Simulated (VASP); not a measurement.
# NaH: equation of state in MP2

NaH, Pm-3m (no. 221), 2 atoms in the cell. HF, MP2 total energies; PAW potentials Na_sv_GW, H_GW (PBE set).

k mesh of the Hartree-Fock energy: 4 × 4 × 4; Volumes (share of the given one): 0.92, 0.96, 1, 1.04, 1.08; Algorithm: Laplace-transformed MP2.

## Input

INCAR.step1:
```
SYSTEM = NaH
  ISMEAR = 0
  SIGMA = 0.01
  EDIFF = 1E-7
  PREC = Accurate
  LASPH = .TRUE.
  LREAL = .FALSE.
  LCHARG = .FALSE.
  ENCUT = 400
  GGA = PE
  LWAVE = .TRUE.
  ALGO = Normal
```

INCAR.step2:
```
SYSTEM = NaH
  ISMEAR = 0
  SIGMA = 0.01
  EDIFF = 1E-6
  PREC = Accurate
  LASPH = .TRUE.
  LREAL = .FALSE.
  LCHARG = .FALSE.
  ENCUT = 400
  GGA = PE
  LHFCALC = .TRUE.
  AEXX = 1.0
  ALDAC = 0.0
  AGGAC = 0.0
  HFRCUT = -1
  PRECFOCK = Fast
  ALGO = All
  LWAVE = .FALSE.
  KPAR = 8
```

INCAR.step3:
```
SYSTEM = NaH
  ISMEAR = 0
  SIGMA = 0.01
  EDIFF = 1E-6
  PREC = Accurate
  LASPH = .TRUE.
  LREAL = .FALSE.
  LCHARG = .FALSE.
  ENCUT = 400
  GGA = PE
  LWAVE = .TRUE.
  ALGO = Normal
```

INCAR.step4, as INCAR.step3 but for:
```
- EDIFF = 1E-6
- ALGO = Normal
+ EDIFF = 1E-7
+ LHFCALC = .TRUE.
+ AEXX = 1.0
+ ALDAC = 0.0
+ AGGAC = 0.0
+ HFRCUT = -1
+ PRECFOCK = Fast
+ LORBITALREAL = .TRUE.
+ ALGO = All
```

INCAR.step5, as INCAR.step4 but for:
```
- EDIFF = 1E-7
- ALGO = All
+ EDIFF = 1E-8
+ ALGO = Exact
+ NELM = 1
+ NBANDS = 437
```

INCAR.step6, as INCAR.step5 but for:
```
- HFRCUT = -1
- ALGO = Exact
- NELM = 1
- NBANDS = 437
- LWAVE = .TRUE.
+ ALGO = ACFDTRK
+ NOMEGA = 6
+ LMP2LT = .TRUE.
+ KPAR = 4
+ NBANDS = 440
+ LWAVE = .FALSE.
```

INCAR.step11, as INCAR.step6 but for:
```
- ALGO = ACFDTRK
- NOMEGA = 6
- LMP2LT = .TRUE.
- KPAR = 4
- NBANDS = 440
- LWAVE = .FALSE.
+ HFRCUT = -1
+ ALGO = Exact
+ NELM = 1
+ NBANDS = 468
+ LWAVE = .TRUE.
```

INCAR.step12, as INCAR.step11 but for:
```
- HFRCUT = -1
- ALGO = Exact
- NELM = 1
- NBANDS = 468
- LWAVE = .TRUE.
+ ALGO = ACFDTRK
+ NOMEGA = 6
+ LMP2LT = .TRUE.
+ KPAR = 4
+ NBANDS = 472
+ LWAVE = .FALSE.
```

INCAR.step17, as INCAR.step12 but for:
```
- ALGO = ACFDTRK
- NOMEGA = 6
- LMP2LT = .TRUE.
- KPAR = 4
- NBANDS = 472
- LWAVE = .FALSE.
+ HFRCUT = -1
+ ALGO = Exact
+ NELM = 1
+ NBANDS = 480
+ LWAVE = .TRUE.
```

INCAR.step18, as INCAR.step17 but for:
```
- HFRCUT = -1
- ALGO = Exact
- NELM = 1
- LWAVE = .TRUE.
+ ALGO = ACFDTRK
+ NOMEGA = 6
+ LMP2LT = .TRUE.
+ KPAR = 4
+ LWAVE = .FALSE.
```

INCAR.step23, as INCAR.step18 but for:
```
- ALGO = ACFDTRK
- NOMEGA = 6
- LMP2LT = .TRUE.
- KPAR = 4
- NBANDS = 480
- LWAVE = .FALSE.
+ HFRCUT = -1
+ ALGO = Exact
+ NELM = 1
+ NBANDS = 500
+ LWAVE = .TRUE.
```

INCAR.step24, as INCAR.step23 but for:
```
- HFRCUT = -1
- ALGO = Exact
- NELM = 1
- NBANDS = 500
- LWAVE = .TRUE.
+ ALGO = ACFDTRK
+ NOMEGA = 6
+ LMP2LT = .TRUE.
+ KPAR = 4
+ NBANDS = 504
+ LWAVE = .FALSE.
```

KPOINTS.step1:
```
k-points
0
Gamma
  4 4 4
```

KPOINTS.step3:
```
k-points
0
Gamma
  2 2 2
```

POSCAR.step1:
```
NaH
1.0
    2.8741205825      0.0000000000      0.0000000000
    0.0000000000      2.8741205825      0.0000000000
    0.0000000000      0.0000000000      2.8741205825
Na H
1 1
Direct
    0.0000000000      0.0000000000      0.0000000000
    0.5000000000      0.5000000000      0.5000000000
```

POSCAR.step7:
```
NaH
1.0
    2.9151849960      0.0000000000      0.0000000000
    0.0000000000      2.9151849960      0.0000000000
    0.0000000000      0.0000000000      2.9151849960
Na H
1 1
Direct
    0.0000000000      0.0000000000      0.0000000000
    0.5000000000      0.5000000000      0.5000000000
```

POSCAR.step13:
```
NaH
1.0
    2.9551240000      0.0000000000      0.0000000000
    0.0000000000      2.9551240000      0.0000000000
    0.0000000000      0.0000000000      2.9551240000
Na H
1 1
Direct
    0.0000000000      0.0000000000      0.0000000000
    0.5000000000      0.5000000000      0.5000000000
```

POSCAR.step19:
```
NaH
1.0
    2.9940116701      0.0000000000      0.0000000000
    0.0000000000      2.9940116701      0.0000000000
    0.0000000000      0.0000000000      2.9940116701
Na H
1 1
Direct
    0.0000000000      0.0000000000      0.0000000000
    0.5000000000      0.5000000000      0.5000000000
```

POSCAR.step25:
```
NaH
1.0
    3.0319145757      0.0000000000      0.0000000000
    0.0000000000      3.0319145757      0.0000000000
    0.0000000000      0.0000000000      3.0319145757
Na H
1 1
Direct
    0.0000000000      0.0000000000      0.0000000000
    0.5000000000      0.5000000000      0.5000000000
```

Commands (each step's output is kept before the next begins):
```
cat potpaw_PBE.64/Na_sv_GW/POTCAR potpaw_PBE.64/H_GW/POTCAR > POTCAR
cp INCAR.step1 INCAR
cp KPOINTS.step1 KPOINTS
cp POSCAR.step1 POSCAR
mpirun -np 8 vasp_std > vasp.out
cp INCAR.step2 INCAR
mpirun -np 8 vasp_std > vasp.out
rm WAVECAR CHG
cp INCAR.step3 INCAR
cp KPOINTS.step3 KPOINTS
mpirun -np 8 vasp_std > vasp.out
cp INCAR.step4 INCAR
mpirun -np 8 vasp_std > vasp.out
cp INCAR.step5 INCAR
mpirun -np 8 vasp_std > vasp.out
cp INCAR.step6 INCAR
mpirun -np 8 vasp_std > vasp.out
rm WAVECAR CHG
cp INCAR.step1 INCAR
cp KPOINTS.step1 KPOINTS
cp POSCAR.step7 POSCAR
mpirun -np 8 vasp_std > vasp.out
cp INCAR.step2 INCAR
mpirun -np 8 vasp_std > vasp.out
rm WAVECAR CHG
cp INCAR.step3 INCAR
cp KPOINTS.step3 KPOINTS
mpirun -np 8 vasp_std > vasp.out
cp INCAR.step4 INCAR
mpirun -np 8 vasp_std > vasp.out
cp INCAR.step11 INCAR
mpirun -np 8 vasp_std > vasp.out
cp INCAR.step12 INCAR
mpirun -np 8 vasp_std > vasp.out
rm WAVECAR CHG
cp INCAR.step1 INCAR
cp KPOINTS.step1 KPOINTS
cp POSCAR.step13 POSCAR
mpirun -np 8 vasp_std > vasp.out
cp INCAR.step2 INCAR
mpirun -np 8 vasp_std > vasp.out
rm WAVECAR CHG
cp INCAR.step3 INCAR
cp KPOINTS.step3 KPOINTS
mpirun -np 8 vasp_std > vasp.out
cp INCAR.step4 INCAR
mpirun -np 8 vasp_std > vasp.out
cp INCAR.step17 INCAR
mpirun -np 8 vasp_std > vasp.out
cp INCAR.step18 INCAR
mpirun -np 8 vasp_std > vasp.out
rm WAVECAR CHG
cp INCAR.step1 INCAR
cp KPOINTS.step1 KPOINTS
cp POSCAR.step19 POSCAR
mpirun -np 8 vasp_std > vasp.out
cp INCAR.step2 INCAR
mpirun -np 8 vasp_std > vasp.out
rm WAVECAR CHG
cp INCAR.step3 INCAR
cp KPOINTS.step3 KPOINTS
mpirun -np 8 vasp_std > vasp.out
cp INCAR.step4 INCAR
mpirun -np 8 vasp_std > vasp.out
cp INCAR.step23 INCAR
mpirun -np 8 vasp_std > vasp.out
cp INCAR.step24 INCAR
mpirun -np 8 vasp_std > vasp.out
rm WAVECAR CHG
cp INCAR.step1 INCAR
cp KPOINTS.step1 KPOINTS
cp POSCAR.step25 POSCAR
mpirun -np 8 vasp_std > vasp.out
cp INCAR.step2 INCAR
mpirun -np 8 vasp_std > vasp.out
rm WAVECAR CHG
cp INCAR.step3 INCAR
cp KPOINTS.step3 KPOINTS
mpirun -np 8 vasp_std > vasp.out
cp INCAR.step4 INCAR
mpirun -np 8 vasp_std > vasp.out
cp INCAR.step23 INCAR
mpirun -np 8 vasp_std > vasp.out
cp INCAR.step24 INCAR
mpirun -np 8 vasp_std > vasp.out
```

## Result

- MP2 volume at rest (Å³/atom): 12.56
- MP2 bulk modulus (GPa): 114
- PBE volume at rest (Å³/atom): 13.28
- PBE bulk modulus (GPa): 33
- Hartree-Fock volume at rest (Å³/atom): 13.63
- Hartree-Fock bulk modulus (GPa): 45

Energy against volume (meV/atom, each curve from its lowest point):

| Volume (Å³/atom) | PBE | Hartree-Fock | MP2 total |
|---|---|---|---|
| 11.87 | 11.6 | 23.1 | 21.1 |
| 12.39 | 5.2 | 12.9 | 0 |
| 12.9 | 1 | 4.6 | 9.3 |
| 13.42 | 0 | 0 | 11.8 |
| 13.94 | 3.4 | 0.5 | 27.9 |

Limits: The MP2 correlation energy is summed on a 2×2×2 mesh only, so its volume and modulus aren't converged; the MP2 points scatter by 2.9 meV/atom about the fit, so its volume and modulus are rough.

VASP 6.6.1 took 1011 s on 8 cores (Intel Xeon Platinum 8488C (Sapphire Rapids)), a shared host.
